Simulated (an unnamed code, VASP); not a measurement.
# Cross-check of CdSe between VASP and the unnamed code, part 2 of 2

One calculation is typed for both programs; each brings its own data sets and cutoff. How far apart do they land?

VASP 6.6.1 and the unnamed code.

So far. Step 3 (VASP: band structure, LDA): The run ends at a pressure of -5.94 GPa.

## 5. VASP: band structure, LDA, spin-orbit coupling

Level of this step: LDA, spin-orbit coupling; plane waves and PAW (Cd, Se) (VASP).

Levels along a path test the potential and the projectors away from the mesh points.

INCAR reads:

```
SYSTEM = CdSe
PREC = Accurate
ENCUT = 350
EDIFF = 1E-06
NELM = 100
ISMEAR = 0
SIGMA = 0.03
LREAL = .FALSE.
ALGO = Normal
GGA = CA
LNONCOLLINEAR = .TRUE.
MAGMOM = 0 0 0 0 0 0
NBANDS = 30
GGA_COMPAT = .FALSE.
LASPH = .TRUE.
LSORBIT = .TRUE.
LORBIT = 11
LWAVE = .FALSE.
LCHARG = .FALSE.
KPAR = 4
```

POSCAR reads:

```
CdSe
1.0
    0.0000000000      2.8739580000      2.8739580000
    2.8739580000      0.0000000000      2.8739580000
    2.8739580000      2.8739580000      0.0000000000
Cd Se
1 1
Direct
    0.0000000000      0.0000000000      0.0000000000
    0.5000000000      0.5000000000      0.5000000000
```

KPOINTS reads:

```
Automatic mesh
0
Gamma
6 6 6
0 0 0
```

KPOINTS_OPT reads:

```
Line mode
10
Line-mode
Reciprocal
  0.00000000   0.00000000   0.00000000 GAMMA
  0.50000000   0.00000000   0.50000000 X

  0.50000000   0.00000000   0.50000000 X
  0.50000000   0.25000000   0.75000000 W

  0.50000000   0.25000000   0.75000000 W
  0.37500000   0.37500000   0.75000000 K

  0.37500000   0.37500000   0.75000000 K
  0.00000000   0.00000000   0.00000000 GAMMA

  0.00000000   0.00000000   0.00000000 GAMMA
  0.50000000   0.50000000   0.50000000 L

  0.50000000   0.50000000   0.50000000 L
  0.62500000   0.25000000   0.62500000 U

  0.62500000   0.25000000   0.62500000 U
  0.50000000   0.25000000   0.75000000 W

  0.50000000   0.25000000   0.75000000 W
  0.50000000   0.50000000   0.50000000 L

  0.50000000   0.50000000   0.50000000 L
  0.37500000   0.37500000   0.75000000 K

  0.62500000   0.25000000   0.62500000 U
  0.50000000   0.00000000   0.50000000 X
```

The projector-augmented-wave data sets are Cd and Se (LDA family, release 64).

Launch:

```sh
mpirun -np 4 vasp_ncl
```

Numbers of over 12 decimals in the logs are rounded to 6 here.

The program printed:

```text
[... set-up lines as in an earlier step ...]
 entering main loop
       N       E                     dE             d eps       ncg     rms          rms(c)
DAV:   1     0.960633623682E+02    0.96063E+02   -0.69932E+03   984   0.808E+02
DAV:   2    -0.245636101279E+01   -0.98520E+02   -0.94508E+02  1082   0.247E+02
DAV:   3    -0.696330196599E+01   -0.45069E+01   -0.44753E+01  1124   0.542E+01
DAV:   4    -0.698399004661E+01   -0.20688E-01   -0.20685E-01  1058   0.355E+00
[...]
DAV:  11    -0.656889696939E+01    0.11927E-05   -0.33759E-05  1074   0.839E-02    0.224E-02
DAV:  12    -0.656889801745E+01   -0.10481E-05   -0.30121E-06  1072   0.130E-02    0.450E-03
DAV:  13    -0.656889788711E+01    0.13035E-06   -0.18674E-07   612   0.296E-03
   1 F= -.65688979E+01 E0= -.65688749E+01  d E =-.459759E-04  mag=    -0.0000    -0.0000    -0.0000
 Start KPOINTS_OPT (optional k-point list driver)
k-point batch [1-16\100]
       N       E                     dE             ncg
DAV:   1     0.405545512164E+03   -0.48337E+04      992
DAV:   2    -0.116242903250E+04   -0.15680E+04     1090
DAV:   3    -0.122837016362E+04   -0.65941E+02     1124
DAV:   4    -0.122866193214E+04   -0.29177E+00     1148
DAV:   5    -0.122866326941E+04   -0.13373E-02     1188
DAV:   6    -0.122866328353E+04   -0.14125E-04     1164
DAV:   7    -0.122866328375E+04   -0.21729E-06      974
[...]
k-point batch [97-100\100]
       N       E                     dE             ncg
DAV:   1     0.588902200373E+04   -0.19100E+04      240
DAV:   2     0.550865949506E+04   -0.38036E+03      270
DAV:   3     0.549227079016E+04   -0.16389E+02      284
DAV:   4     0.549220185202E+04   -0.68938E-01      304
DAV:   5     0.549220158340E+04   -0.26862E-03      304
DAV:   6     0.549220158096E+04   -0.24385E-05      304
DAV:   7     0.549220158093E+04   -0.27999E-07      240
```

Hardware: 4 MPI ranks of AMD EPYC 7R43 (Zen 3), shared host.

Parts of OUTCAR (step 5):

```text
  Total       -1.7645162     -1.7645162     -1.7645162     -0.0000000     -0.0000000      0.0000000
  in kB      -59.5476980    -59.5476980    -59.5476980     -0.0000000     -0.0000000      0.0000000
  external PRESSURE =     -59.5476980 kB  Pullay stress =       0.0000000 kB

 POSITION                                       TOTAL-FORCE (eV/Angst)
 -----------------------------------------------------------------------------------
      0.00000      0.00000      0.00000        -0.000000      0.000000     -0.000000
      2.87396      2.87396      2.87396         0.000000      0.000000      0.000000
 -----------------------------------------------------------------------------------
    total drift:                               -0.000000      0.000000      0.000000

  FREE ENERGIE OF THE ION-ELECTRON SYSTEM (eV)
  ---------------------------------------------------
  free  energy   TOTEN  =        -6.5688978871 eV

  energy  without entropy=       -6.5688519113  energy(sigma->0) =       -6.56887490

 magnetization (x)
# of ion       s       p       d       tot
------------------------------------------
    1        0.000   0.000   0.000   0.000
    2       -0.000  -0.000   0.000  -0.000
--------------------------------------------------
tot         -0.000  -0.000   0.000  -0.000

 magnetization (y)
# of ion       s       p       d       tot
------------------------------------------
    1       -0.000  -0.000   0.000  -0.000
    2        0.000  -0.000  -0.000  -0.000
--------------------------------------------------
tot         -0.000  -0.000  -0.000  -0.000

 magnetization (z)
# of ion       s       p       d       tot
------------------------------------------
    1       -0.000  -0.000  -0.000  -0.000
    2       -0.000  -0.000   0.000  -0.000
--------------------------------------------------
tot         -0.000  -0.000  -0.000  -0.000

[... 1 part as in an earlier step ...]

[... 2 further parts left out ...]
[key lines of the parts left out:]
E-fermi :   2.1976
```

The run ends at a pressure of -5.95 GPa.

## 6. The unnamed code: band structure, LDA, spin-orbit coupling

The same cell, functional (in two slightly different forms), mesh and smearing now go to the unnamed code, which takes its cutoff from its data sets.

input.yaml reads:

```yaml
crystal:
  lattice:
    - [0.0, 2.873958, 2.873958]
    - [2.873958, 0.0, 2.873958]
    - [2.873958, 2.873958, 0.0]
  atoms:
    - { symbol: Cd, position: [0.0, 0.0, 0.0] }
    - { symbol: Se, position: [0.5, 0.5, 0.5] }
hamiltonian:
  xc: lda
  pseudopotentials: { kind: paw_fr }
magnetization:
  noncollinear: true
  spin_orbit: true
kpoints:
  mp_grid: { grid: [6, 6, 6] }
  band_path:
    path:
      - [0.0, 0.0, 0.0]
      - [0.16667, 0.0, 0.16667]
      - [0.33333, 0.0, 0.33333]
      - [0.5, 0.0, 0.5]
      - [0.5, 0.08333, 0.58333]
      - [0.5, 0.19444, 0.69444]
      - [0.5, 0.25, 0.75]
      - [0.45833, 0.29167, 0.75]
      - [0.40278, 0.34722, 0.75]
      - [0.375, 0.375, 0.75]
      - [0.20833, 0.20833, 0.41667]
      - [0.08333, 0.08333, 0.16667]
      - [0.0, 0.0, 0.0]
      - [0.22222, 0.22222, 0.22222]
      - [0.38889, 0.38889, 0.38889]
      - [0.51389, 0.47222, 0.51389]
      - [0.55556, 0.38889, 0.55556]
      - [0.61111, 0.27778, 0.61111]
      - [0.61111, 0.25, 0.63889]
      - [0.56944, 0.25, 0.68056]
      - [0.51389, 0.25, 0.73611]
      - [0.5, 0.27778, 0.72222]
      - [0.5, 0.38889, 0.61111]
      - [0.5, 0.47222, 0.52778]
      - [0.48611, 0.48611, 0.52778]
      - [0.43056, 0.43056, 0.63889]
      - [0.38889, 0.38889, 0.72222]
      - [0.59722, 0.19444, 0.59722]
      - [0.55556, 0.11111, 0.55556]
      - [0.5, 0.0, 0.5]
    npoints: 1
scf:
  occupations: { method: gaussian, width: 0.03 }
  n_extra_bands: 14
output:
  forces: true
  stress: true
  eigenvalues: true
```

Launch:

```sh
dft run input.yaml --threads 2 --pin off --max-ram 4608MiB --backend cpu --events-out ev --progress --plain --runs-dir out
```

The program printed:

```text
[...]
non-collinear run that drives no moment, with spin-orbit: no starting moment large enough to seed its density (crystal.atoms[].spin), no starting occupations that ask for one, no magnetisation constraint and no magnetic field, so the semilocal B_xc is pinned to zero
Crystal: 2 atoms, lattice volume = 47.476 Å³
Basis set: ecut = 420 eV, 941 PW (Γ)
[...]
k-point 1: bands = [... 32 lower, 9.0420, 9.0420, 9.3325, 9.3325, 11.4910, 11.4910, 16.4309, 16.4309, ... 10 higher]
  k-point 2: bands = [... 32 lower, 9.3487, 9.3487, 9.6090, 9.6090, 12.5672, 12.5672, 15.2914, 15.2914, ... 10 higher]
  k-point 15: bands = [... 32 lower, 6.7184, 6.7184, 7.0618, 7.0618, 11.4005, 11.4005, 16.0431, 16.0431, ... 10 higher]
[key lines of the parts left out:]
SCF converged after 7 iterations
Magnetization: |M| = 0.0000 μB,  M = (+0.0000, +0.0000, +0.0000) μB
Free energy (F): -13504.737499 eV
Fermi energy:    9.719348 eV
P = ⅓ Tr σ = -5.9460 GPa (-59.460 kbar)
```

The job ended after 15 s (2 threads of Arm Neoverse N1, shared host; peak memory 0.45 GiB).

## 7. Differences

What differs besides the data sets and the points named for the pairs above, as far as they apply: spin-orbit coupling enters by fully relativistic files in the unnamed code and inside the spheres in VASP; the data sets hold 36 valence electrons in the unnamed code (fully relativistic PAW (standard-fr) files) and 18 in VASP. Total energies have different zeros and are not compared.

The two programs side by side:

| quantity | unnamed code | VASP | difference |
| --- | --- | --- | --- |
| pressure (GPa) | -5.95 | -5.95 | +0.01 |

Levels from 3 eV below to 2 eV above the Fermi level differ by 8 meV r.m.s. and 27 meV at most; each VASP level is matched to the nearest of the unnamed code, which flatters the figure a little. The unnamed code's pressure holds a Pulay correction of 0.03 GPa; VASP's holds none.

## 8. What moves the difference

An all-electron run, which needs no data sets, serves as referee.

| run | r.m.s. difference of levels near the Fermi level (meV) |
| --- | --- |
| as above | 8.4 |
| unnamed code's all-electron LAPW method | 9.4 |

The further unnamed-code run took 75 s on 2 threads of Arm Neoverse N1, shared host.

## 9. VASP: band structure, r2SCAN, spin-orbit coupling

The same path points are solved in both programs, so levels can be compared one by one.

Changes to INCAR since step 5:

```diff
@@ -9,3 +9,4 @@
 ALGO = Normal
-GGA = CA
+METAGGA = R2SCAN
+LASPH = .TRUE.
 LNONCOLLINEAR = .TRUE.
@@ -14,3 +15,2 @@
 GGA_COMPAT = .FALSE.
-LASPH = .TRUE.
 LSORBIT = .TRUE.
```

POSCAR is that of step 5.

KPOINTS is that of step 5.

KPOINTS_OPT is that of step 5.

Potentials, in the order of the species: Cd and Se (PBE family, release 64).

Launch:

```sh
mpirun -np 4 vasp_ncl
```

The program printed:

```text
[banner, memory and clock lines left out]
running    4 mpi-ranks, on    1 nodes
[...]
|                                                                             |
|               ----> ADVICE to this user running VASP <----                  |
|                                                                             |
|     You enforced a specific xc type in the INCAR file but a different       |
|     [... a line on the potential file left out ...]
|     I HOPE YOU KNOW WHAT YOU ARE DOING!                                     |
|                                                                             |

 LDA part: xc-table for (None), standard interpolation
 POSCAR, INCAR and KPOINTS ok, starting setup
[...]
entering main loop
       N       E                     dE             d eps       ncg     rms          rms(c)
DAV:   1     0.629510263617E+02    0.62951E+02   -0.71763E+03   992   0.827E+02
DAV:   2    -0.361000308304E+02   -0.99051E+02   -0.95100E+02  1082   0.249E+02
[...]
DAV:  14    -0.357264304617E+02    0.10225E-05   -0.79281E-06  1068   0.272E-02    0.427E-03
DAV:  15    -0.357264306183E+02   -0.15658E-06   -0.22551E-07   624   0.433E-03
   1 F= -.35726431E+02 E0= -.35726279E+02  d E =-.302872E-03  mag=     0.0000    -0.0000    -0.0000
 Start KPOINTS_OPT (optional k-point list driver)
k-point batch [1-16\100]
       N       E                     dE             ncg
DAV:   1     0.336333894951E+03   -0.49029E+04      992
DAV:   2    -0.126298326291E+04   -0.15993E+04     1078
DAV:   3    -0.132824560369E+04   -0.65262E+02     1132
DAV:   4    -0.132851215148E+04   -0.26655E+00     1170
DAV:   5    -0.132851357889E+04   -0.14274E-02     1146
DAV:   6    -0.132851359697E+04   -0.18078E-04     1172
DAV:   7    -0.132851359727E+04   -0.30368E-06      944
[...]
k-point batch [97-100\100]
       N       E                     dE             ncg
DAV:   1     0.587176926975E+04   -0.19273E+04      240
DAV:   2     0.548295674958E+04   -0.38881E+03      270
DAV:   3     0.546676677985E+04   -0.16190E+02      284
DAV:   4     0.546670515412E+04   -0.61626E-01      304
DAV:   5     0.546670486131E+04   -0.29281E-03      304
DAV:   6     0.546670485795E+04   -0.33553E-05      304
DAV:   7     0.546670485791E+04   -0.43603E-07      240
```

From OUTCAR (step 9):

```text
  Total       -0.6798204     -0.6798204     -0.6798204      0.0000000      0.0000000      0.0000000
  in kB      -22.9421201    -22.9421201    -22.9421201      0.0000000      0.0000000      0.0000000
  external PRESSURE =     -22.9421201 kB  Pullay stress =       0.0000000 kB

 POSITION                                       TOTAL-FORCE (eV/Angst)
 -----------------------------------------------------------------------------------
      0.00000      0.00000      0.00000         0.000000     -0.000000     -0.000000
      2.87396      2.87396      2.87396        -0.000000      0.000000      0.000000
 -----------------------------------------------------------------------------------
    total drift:                               -0.000000      0.000000      0.000000

  FREE ENERGIE OF THE ION-ELECTRON SYSTEM (eV)
  ---------------------------------------------------
  free  energy   TOTEN  =       -35.7264306183 eV

  energy  without entropy=      -35.7261277459  energy(sigma->0) =      -35.72627918

 magnetization (x)
# of ion       s       p       d       tot
------------------------------------------
    1        0.000   0.000   0.000   0.000
    2       -0.000   0.000   0.000  -0.000
--------------------------------------------------
tot          0.000   0.000   0.000   0.000

 magnetization (y)
# of ion       s       p       d       tot
------------------------------------------
    1        0.000   0.000   0.000   0.000
    2       -0.000   0.000   0.000  -0.000
--------------------------------------------------
tot          0.000   0.000   0.000   0.000

 magnetization (z)
# of ion       s       p       d       tot
------------------------------------------
    1        0.000   0.000   0.000   0.000
    2        0.000   0.000  -0.000  -0.000
--------------------------------------------------
tot          0.000   0.000   0.000   0.000

[... 2 parts as in an earlier step ...]

[... 1 further part left out ...]
[key lines of the parts left out:]
E-fermi :   2.0269
```

The run ends at a pressure of -2.29 GPa.

## 10. The unnamed code: band structure, r2SCAN, spin-orbit coupling

The same cell, functional, mesh and smearing now go to the unnamed code, which takes its cutoff from its data sets.

Changes to input.yaml since step 6:

```diff
@@ -9,3 +9,3 @@
 hamiltonian:
-  xc: lda
+  xc: r2scan
   pseudopotentials: { kind: paw_fr }
```

Launch:

```sh
dft run input.yaml --threads 2 --pin off --max-ram 4608MiB --backend cpu --events-out ev --progress --plain --runs-dir out
```

The program printed:

```text
[...]
Crystal: 2 atoms, lattice volume = 47.476 Å³
Basis set: ecut = 500 eV, 1243 PW (Γ), exchange–correlation on 120×120×120 points (64 copies of the dense FFT grid, shifted against one another)
Bands: 50, of which v1, the nominal top of the filled ones, is band 36 counted from 1 (35 counted from 0)
[...]
k-point 1: bands = [... 32 lower, 9.1090, 9.1090, 9.3770, 9.3770, 12.2283, 12.2283, 17.1644, 17.1644, ... 10 higher]
  k-point 2: bands = [... 32 lower, 9.3998, 9.3998, 9.6431, 9.6431, 13.3536, 13.3536, 16.0700, 16.0700, ... 10 higher]
  k-point 15: bands = [... 32 lower, 6.9349, 6.9349, 7.1367, 7.1367, 11.9827, 11.9827, 16.6339, 16.6339, ... 10 higher]
[key lines of the parts left out:]
SCF converged after 8 iterations
Magnetization: |M| = 0.0000 μB,  M = (+0.0000, +0.0000, +0.0000) μB
Free energy (F): -13736.248270 eV
Fermi energy:    9.790503 eV
P = ⅓ Tr σ = -2.1103 GPa (-21.103 kbar)
```

Run time: 32 s. Hardware: 2 threads; peak memory 0.6 GiB; 63 s of CPU time.

## 11. Comparison

What differs besides the data sets and the points named for the pairs above, as far as they apply: VASP keeps PBE cores, the unnamed code makes them for the functional; the cutoff is 500 eV in the unnamed code and 350 eV in VASP. Total energies have different zeros and are not compared.

Compared:

| quantity | unnamed code | VASP | difference |
| --- | --- | --- | --- |
| pressure (GPa) | -2.11 | -2.29 | +0.18 |

Levels from 3 eV below to 2 eV above the Fermi level differ by 10 meV r.m.s. and 19 meV at most; each VASP level is matched to the nearest of the unnamed code, which flatters the figure a little. The unnamed code's pressure holds a Pulay correction of 0.05 GPa; VASP's holds none.

## 12. What came out

```yaml
r_m_s_difference_of_levels_near_the_fermi_level_band_structure_lda: 8.0 meV
r_m_s_difference_of_levels_near_the_fermi_level_band_structure_lda_spin_orbit_coupling: 8.4 meV
r_m_s_difference_of_levels_near_the_fermi_level_band_structure_r2scan_spin_orbit_coupling: 10 meV
```

The r.m.s. difference of levels near the Fermi level is 10 meV (band structure, r2SCAN, spin-orbit coupling), within the 80 meV picked in this series as the mark of a large difference. For band structure, LDA, spin-orbit coupling: no further run halves the r.m.s. difference of levels near the Fermi level; only the unnamed code's side was varied. The all-electron run, which needs no data set, lies 9.4 meV from VASP, against 8.4 for the unnamed code's PAW result. How closely two codes agree says nothing of how well the functional describes the real material.

[Lines on the potential files, build, host, timing and source positions are cut from VASP's logs without a mark.]

[Logs are printed without paths, hosts, clocks, repeated set-up lines and the standing remarks that a program may print on its own settings, such as how far it seeks lower states.]

[Hosts, paths, dates, database ids (printed as entryN), source tags and the programs' standing remarks are cut or masked in the printed files.]
